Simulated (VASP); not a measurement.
# AlAs: excitons from the Bethe-Salpeter equation, part 2 of 4

Wanted: the lowest vertical excitons of AlAs and its absorption. The cell is of the zinc-blende type, one of the forms listed for this formula. The start is a cell from a database of measured crystal structures.

VASP 6.6.1, plane waves and PAW; the level of theory is named at each step.

So far. Step 2 (Ground state): The cell has a gap of 1.34 eV on this mesh. Spin-orbit coupling is left out, which can shift or reorder these edges. Step 3 (Empty bands): WAVECAR now holds 104 bands for 8 electrons. Its independent-particle dielectric tensor has xx, yy, zz = 10.9, 10.9, 10.9 on this mesh, which isn't tested for convergence in mesh or bands and lacks local fields.

### 4. G0W0

This step: G0W0 on LDA; plane waves and PAW (As_GW, Al_GW) (VASP 6.6.1).

One pass of GW corrects the levels to first order, with G and W from the starting orbitals. LWAVE keeps the quasiparticle levels in WAVECAR, and the W files hold the screened interaction for the next step.

Input file INCAR:

```
SYSTEM = AlAs
PREC = Accurate
ENCUT = 300
ISMEAR = 0
SIGMA = 0.01
LREAL = .FALSE.
GGA = CA
NBANDS = 104
ALGO = EVGW0
NELMGW = 1
ENCUTGW = 100
NOMEGA = 48
PRECFOCK = Fast
NBANDSGW = 16
LWAVE = .TRUE.
LCHARG = .FALSE.
```

Input file POSCAR:

```
AlAs
1.0
    0.0000000000      2.8304000000      2.8304000000
    2.8304000000      0.0000000000      2.8304000000
    2.8304000000      2.8304000000      0.0000000000
As Al
1 1
Direct
    0.7500000000      0.7500000000      0.7500000000
    0.0000000000      0.0000000000      0.0000000000
```

Input file KPOINTS:

```
Automatic mesh
0
Gamma
8 8 8
0 0 0
```

PAW data sets: As_GW and Al_GW (LDA family, release 64).

Command:

```bash
mpirun -np 8 vasp_std
```

The program printed:

```text
[banner, memory and clock lines left out]
running    8 mpi-ranks, on    1 nodes
 distrk:  each k-point on    8 cores,    1 groups
 distr:  one band on    1 cores,    8 groups

 POSCAR found type information on POSCAR AsAl
 POSCAR found :  2 types and       2 ions
 [... a notice as in an earlier step ...]

|                                                                             |
|           W    W    AA    RRRRR   N    N  II  N    N   GGGG   !!!           |
|           W    W   A  A   R    R  NN   N  II  NN   N  G    G  !!!           |
|           W    W  A    A  R    R  N N  N  II  N N  N  G       !!!           |
|           W WW W  AAAAAA  RRRRR   N  N N  II  N  N N  G  GGG   !            |
|           WW  WW  A    A  R   R   N   NN  II  N   NN  G    G                |
|           W    W  A    A  R    R  N    N  II  N    N   GGGG   !!!           |
|                                                                             |
|     The default for ENCUTGWSOFT is different in this version of VASP.       |
|     please manually set ENCUTGWSOFT =100 in the INCAR file.                 |
|                                                                             |

 LDA part: xc-table for (Slater(with rela. corr.)+CA(PZ))
 , standard interpolation
 found WAVECAR, reading the header
 POSCAR, INCAR and KPOINTS ok, starting setup
 FFT: planning ... GRIDC
 FFT: planning ... GRID_SOFT
 FFT: planning ... GRID
 reading WAVECAR
 the WAVECAR file was read successfully
 initial charge from wavefunction
 available memory per node:     36.05 GB, setting MAXMEM to     36919

 The Fermi energy was updated, please check that it is located mid-gap
 values below the HOMO (VB) or above the LUMO (CB) will cause erroneous energies
 E-fermi :   4.0519

 calculate exact exchange contribution
 the WAVEDER file was read successfully
energies w=
    0.000    0.000    0.573    0.000    1.145    0.000    1.711    0.000
    2.271    0.000    2.823    0.000    3.366    0.000    3.900    0.000
    4.423    0.000    4.937    0.000    5.442    0.000    5.938    0.000
    6.427    0.000    6.911    0.000    7.390    0.000    7.866    0.000
    8.342    0.000    8.818    0.000    9.298    0.000    9.783    0.000
   10.276    0.000   10.779    0.000   11.295    0.000   11.829    0.000
   12.382    0.000   12.961    0.000   13.568    0.000   14.211    0.000
   14.896    0.000   15.632    0.000   16.427    0.000   17.295    0.000
   18.249    0.000   19.309    0.000   20.499    0.000   21.849    0.000
   23.401    0.000   25.210    0.000   27.351    0.000   29.932    0.000
   33.110    0.000   37.124    0.000   42.357    0.000   49.460    0.000
   59.639    0.000   75.408    0.000  103.018    0.000  163.518    0.000
 responsefunction array rank=     120
 LDA part: xc-table for (Slater(with rela. corr.)+CA(PZ))
 , standard interpolation

 min. memory requirement per mpi rank    285.1 MB, per node   2280.6 MB

 allocating   6 responsefunctions rank=   120
 shmem allocating  48 responsefunctions rank=   120
 response function shared by NCSHMEM nodes    1
 Doing            6  frequencies on each core in blocks of           48
NQ=   1    0.0000    0.0000    0.0000,
|.........|.........|.........|.........|.........|.........|.........|.........
 performed        506000 updates of chi_q(r,r)
 total number of BLAS operations         51.70 Gflops
NQ=   2    0.1250    0.0000    0.0000,
|.........|.........|.........|.........|.........|.........|.........|.........
 performed       1474000 updates of chi_q(r,r)
 total number of BLAS operations        140.43 Gflops
NQ=   3    0.2500    0.0000    0.0000,
|.........|.........|.........|.........|.........|.........|.........|.........
 performed       2442000 updates of chi_q(r,r)
 total number of BLAS operations        224.25 Gflops
NQ=   4    0.3750    0.0000    0.0000,
|.........|.........|.........|.........|.........|.........|.........|.........
 performed       3410000 updates of chi_q(r,r)
 total number of BLAS operations        300.20 Gflops
NQ=   5    0.5000    0.0000    0.0000,
|.........|.........|.........|.........|.........|.........|.........|.........
 performed       4192000 updates of chi_q(r,r)
 total number of BLAS operations        373.20 Gflops
NQ=   6    0.1250    0.1250    0.0000,
|.........|.........|.........|.........|.........|.........|.........|.........
 performed       5134000 updates of chi_q(r,r)
 total number of BLAS operations        462.74 Gflops
NQ=   7    0.2500    0.1250    0.0000,
|.........|.........|.........|.........|.........|.........|.........|.........
 performed       6781000 updates of chi_q(r,r)
 total number of BLAS operations        608.06 Gflops
NQ=   8    0.3750    0.1250    0.0000,
|.........|.........|.........|.........|.........|.........|.........|.........
 performed       8428000 updates of chi_q(r,r)
 total number of BLAS operations        739.87 Gflops
NQ=   9    0.5000    0.1250    0.0000,
|.........|.........|.........|.........|.........|.........|.........|.........
 performed      10075000 updates of chi_q(r,r)
 total number of BLAS operations        879.71 Gflops
NQ=  10   -0.3750    0.1250    0.0000,
|.........|.........|.........|.........|.........|.........|.........|.........
 performed      11722000 updates of chi_q(r,r)
 total number of BLAS operations       1019.55 Gflops
NQ=  11   -0.2500    0.1250    0.0000,
|.........|.........|.........|.........|.........|.........|.........|.........
 performed      13369000 updates of chi_q(r,r)
 total number of BLAS operations       1151.36 Gflops
NQ=  12   -0.1250    0.1250    0.0000,
|.........|.........|.........|.........|.........|.........|.........|.........
 performed      14697000 updates of chi_q(r,r)
 total number of BLAS operations       1277.59 Gflops
NQ=  13    0.2500    0.2500    0.0000,
|.........|.........|.........|.........|.........|.........|.........|.........
 performed      15639000 updates of chi_q(r,r)
 total number of BLAS operations       1354.47 Gflops
NQ=  14    0.3750    0.2500    0.0000,
|.........|.........|.........|.........|.........|.........|.........|.........
 performed      17286000 updates of chi_q(r,r)
 total number of BLAS operations       1491.61 Gflops
NQ=  15    0.5000    0.2500    0.0000,
|.........|.........|.........|.........|.........|.........|.........|.........
 performed      18933000 updates of chi_q(r,r)
 total number of BLAS operations       1634.17 Gflops
NQ=  16   -0.3750    0.2500    0.0000,
|.........|.........|.........|.........|.........|.........|.........|.........
 performed      20580000 updates of chi_q(r,r)
 total number of BLAS operations       1768.63 Gflops
NQ=  17   -0.2500    0.2500    0.0000,
|.........|.........|.........|.........|.........|.........|.........|.........
 performed      21908000 updates of chi_q(r,r)
 total number of BLAS operations       1868.60 Gflops
NQ=  18    0.3750    0.3750    0.0000,
|.........|.........|.........|.........|.........|.........|.........|.........
 performed      22850000 updates of chi_q(r,r)
 total number of BLAS operations       1950.12 Gflops
NQ=  19    0.5000    0.3750    0.0000,
|.........|.........|.........|.........|.........|.........|.........|.........
 performed      24497000 updates of chi_q(r,r)
 total number of BLAS operations       2092.68 Gflops
NQ=  20   -0.3750    0.3750    0.0000,
|.........|.........|.........|.........|.........|.........|.........|.........
 performed      25825000 updates of chi_q(r,r)
 total number of BLAS operations       2203.23 Gflops
NQ=  21    0.5000    0.5000    0.0000,
|.........|.........|.........|.........|.........|.........|.........|.........
 performed      26517000 updates of chi_q(r,r)
 total number of BLAS operations       2267.84 Gflops
NQ=  22    0.3750    0.2500    0.1250,
|.........|.........|.........|.........|.........|.........|.........|.........
 performed      28350000 updates of chi_q(r,r)
 total number of BLAS operations       2408.75 Gflops
NQ=  23    0.5000    0.2500    0.1250,
|.........|.........|.........|.........|.........|.........|.........|.........
 performed      30463000 updates of chi_q(r,r)
 total number of BLAS operations       2588.13 Gflops
NQ=  24   -0.3750    0.2500    0.1250,
|.........|.........|.........|.........|.........|.........|.........|.........
 performed      32177000 updates of chi_q(r,r)
 total number of BLAS operations       2730.81 Gflops
NQ=  25    0.5000    0.3750    0.1250,
|.........|.........|.........|.........|.........|.........|.........|.........
 performed      34010000 updates of chi_q(r,r)
 total number of BLAS operations       2883.45 Gflops
NQ=  26   -0.3750    0.3750    0.1250,
|.........|.........|.........|.........|.........|.........|.........|.........
 performed      36123000 updates of chi_q(r,r)
 total number of BLAS operations       3066.33 Gflops
NQ=  27   -0.2500    0.3750    0.1250,
|.........|.........|.........|.........|.........|.........|.........|.........
 performed      37837000 updates of chi_q(r,r)
 total number of BLAS operations       3203.47 Gflops
NQ=  28   -0.3750    0.5000    0.1250,
|.........|.........|.........|.........|.........|.........|.........|.........
 performed      39168000 updates of chi_q(r,r)
 total number of BLAS operations       3318.67 Gflops
NQ=  29   -0.2500    0.5000    0.2500,
|.........|.........|.........|.........|.........|.........|.........|.........
 performed      40096000 updates of chi_q(r,r)
 total number of BLAS operations       3405.34 Gflops
 resolving degeneracies of screened two electron integrals

 calculate QP shifts <psi_nk| G(iteration)W_0 |psi_nk>: iteration 1
 writing wavefunctions
 entering main loop
```

Elapsed: 93 s, on 8 MPI ranks of Intel Xeon 6975P-C (Granite Rapids), shared host; peak memory 2.6 GiB; 12 min of CPU time.

From OUTCAR (step 4):

```text
The static configuration has the point symmetry T_d .

 Found     29 irreducible k-points:

   k-points           NKPTS =     29   k-points in BZ     NKDIM =    512   number of bands    NBANDS=    104

   NELECT =       8.0000    total number of electrons

 E-fermi :   4.0519

 QP shifts <psi_nk| G(iteration)W_0 |psi_nk>: iteration 1
 for sc-GW calculations column KS-energies equals QP-energies in previous step
 and V_xc(KS)=  KS-energies - (<T + V_ion + V_H > + <T+V_H+V_ion>^1  + <V_x>^1)
 k-point   1 :       0.0000    0.0000    0.0000
  band No.  KS-energies  QP-energies   sigma(KS)   V_xc(KS)     V^pw_x(r,r')   Z            occupation Imag(sigma)
      1      -8.5153      -8.7524     -11.5257     -11.1617     -17.9071       0.6512       2.0000       1.1117
      2       3.3819       3.0904     -11.8907     -11.5091     -12.9670       0.7639       2.0000       0.0563
      3       3.3819       3.0904     -11.8907     -11.5091     -12.9670       0.7639       2.0000       0.0563
      4       3.3819       3.0904     -11.8907     -11.5091     -12.9670       0.7639       2.0000       0.0563
      5       5.2550       6.0077      -9.3708     -10.3421      -5.9823       0.7750       0.0000      -0.0605
      6       7.6280       8.0490      -8.8600      -9.4176      -4.6556       0.7550       0.0000      -0.0909
      7       7.6280       8.0490      -8.8600      -9.4176      -4.6556       0.7550       0.0000      -0.0909
      8       7.6280       8.0490      -8.8600      -9.4176      -4.6556       0.7550       0.0000      -0.0909
    ...

 k-point   2 :       0.1250    0.0000    0.0000
  band No.  KS-energies  QP-energies   sigma(KS)   V_xc(KS)     V^pw_x(r,r')   Z            occupation Imag(sigma)
      1      -8.3628      -8.5942     -11.5608     -11.2071     -17.8828       0.6545       2.0000       1.0942
      2       1.9247       1.6530     -11.3050     -10.9429     -12.6826       0.7504       2.0000       0.0673
      3       3.2204       2.9176     -11.8185     -11.4219     -12.9348       0.7637       2.0000       0.0568
      4       3.2204       2.9176     -11.8185     -11.4219     -12.9348       0.7637       2.0000       0.0568
      5       6.0397       6.6887      -9.4023     -10.2457      -5.8548       0.7695       0.0000      -0.0656
      6       7.9090       8.3373      -8.9300      -9.5005      -4.6377       0.7508       0.0000      -0.0967
      7       7.9090       8.3373      -8.9300      -9.5005      -4.6377       0.7508       0.0000      -0.0967
      8       8.0007       8.4693      -9.1927      -9.8145      -5.0182       0.7536       0.0000      -0.0945
    ...

 k-point   3 :       0.2500    0.0000    0.0000
  band No.  KS-energies  QP-energies   sigma(KS)   V_xc(KS)     V^pw_x(r,r')   Z            occupation Imag(sigma)
      1      -7.9396      -8.1543     -11.6776     -11.3541     -17.8315       0.6635       2.0000       1.0390
      2      -0.0357      -0.3934     -10.9989     -10.5025     -13.3221       0.7204       2.0000       0.1276
      3       2.9023       2.5772     -11.7275     -11.2996     -12.9522       0.7596       2.0000       0.0592
      4       2.9023       2.5772     -11.7275     -11.2996     -12.9522       0.7596       2.0000       0.0592
      5       5.8763       6.4348      -8.9773      -9.7021      -5.3452       0.7706       0.0000      -0.0681
      6       8.2494       8.6717      -8.8571      -9.4207      -4.4514       0.7492       0.0000      -0.1057
      7       8.2494       8.6717      -8.8571      -9.4207      -4.4514       0.7492       0.0000      -0.1057
      8       9.7062      10.2550      -9.4450     -10.1877      -4.7476       0.7390       0.0000      -0.1604
    ...

[... 7 parts as in an earlier step ...]

[... 5 further parts left out ...]
```

This step gave:

```
quasiparticle gap on the mesh                 : 1.913 eV
smallest direct quasiparticle gap on the mesh : 2.917 eV
gap of the starting orbitals on the mesh      : 1.340 eV
```

GW takes the gap from 1.340 to 1.913 eV. Spin-orbit coupling is left out. The value holds for 104 bands, ENCUTGW = 100 eV and this mesh, and isn't shown to be converged in them.

(Part 2 of 4 ends here.)

[Lines on the potential files, build, host, timing and source positions are cut from VASP's logs without a mark.]

[Logs are printed without paths, hosts, clocks, repeated set-up lines and the standing remarks that a program may print on its own settings, such as how far it seeks lower states.]

[Hosts, paths, dates, database ids (printed as entryN), source tags and the programs' standing remarks are cut or masked in the printed files.]

[Pressures printed for these runs are not shown converged in the cutoff: they can be off by several GPa and have the wrong sign.]

[In band tables of VASP the shares of atoms and orbitals are scaled to a sum of 1 inside the atoms' spheres.]
